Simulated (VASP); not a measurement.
The cell holds one Nb (bcc) (110) slab, with vacuum along c, ions free to move until forces fall under 0.03 eV/Å, no reconstruction beyond this cell, dipole correction on.

Input:

```
Nb
1.0
    2.86534     0.00000     0.00000
   -0.95511     2.70147     0.00000
    0.00000     0.00000    24.39730
Nb
4
Direct
  0.75000   0.25000   0.36085
  0.25000   0.75000   0.45142
  0.75000   0.25000   0.54858
  0.25000   0.75000   0.63915
```

The numbers are results of PBE GGA, VASP's PBE PAW potentials (set 64) (plane waves; VASP), not measurements. Settings: 400 eV cut-off, 10×10×1 Γ-centred mesh, first-order Methfessel-Paxton smearing of 0.10 eV, potentials Nb_sv.

Slab and bulk use different k-meshes, so the surface energy is good to a few per cent at best.

Task: Predict its surface energy, work function, band gap (on the k-mesh).

Result: 
```
Property                                                    Result
------------------------  ----------------------------------------
surface energy                                          2.07 J/m^2
work function                                              4.50 eV
band gap (on the k-mesh)  none (metal, semimetal or under 0.01 eV)
```

Measured: work function 4.63 eV (computed value off by -0.13 eV), as given by Richard Tran et al., Surface Science (2019), arXiv:1902.07811.

The cell is a thin slab with vacuum, built from Nb (bcc): (110) face.
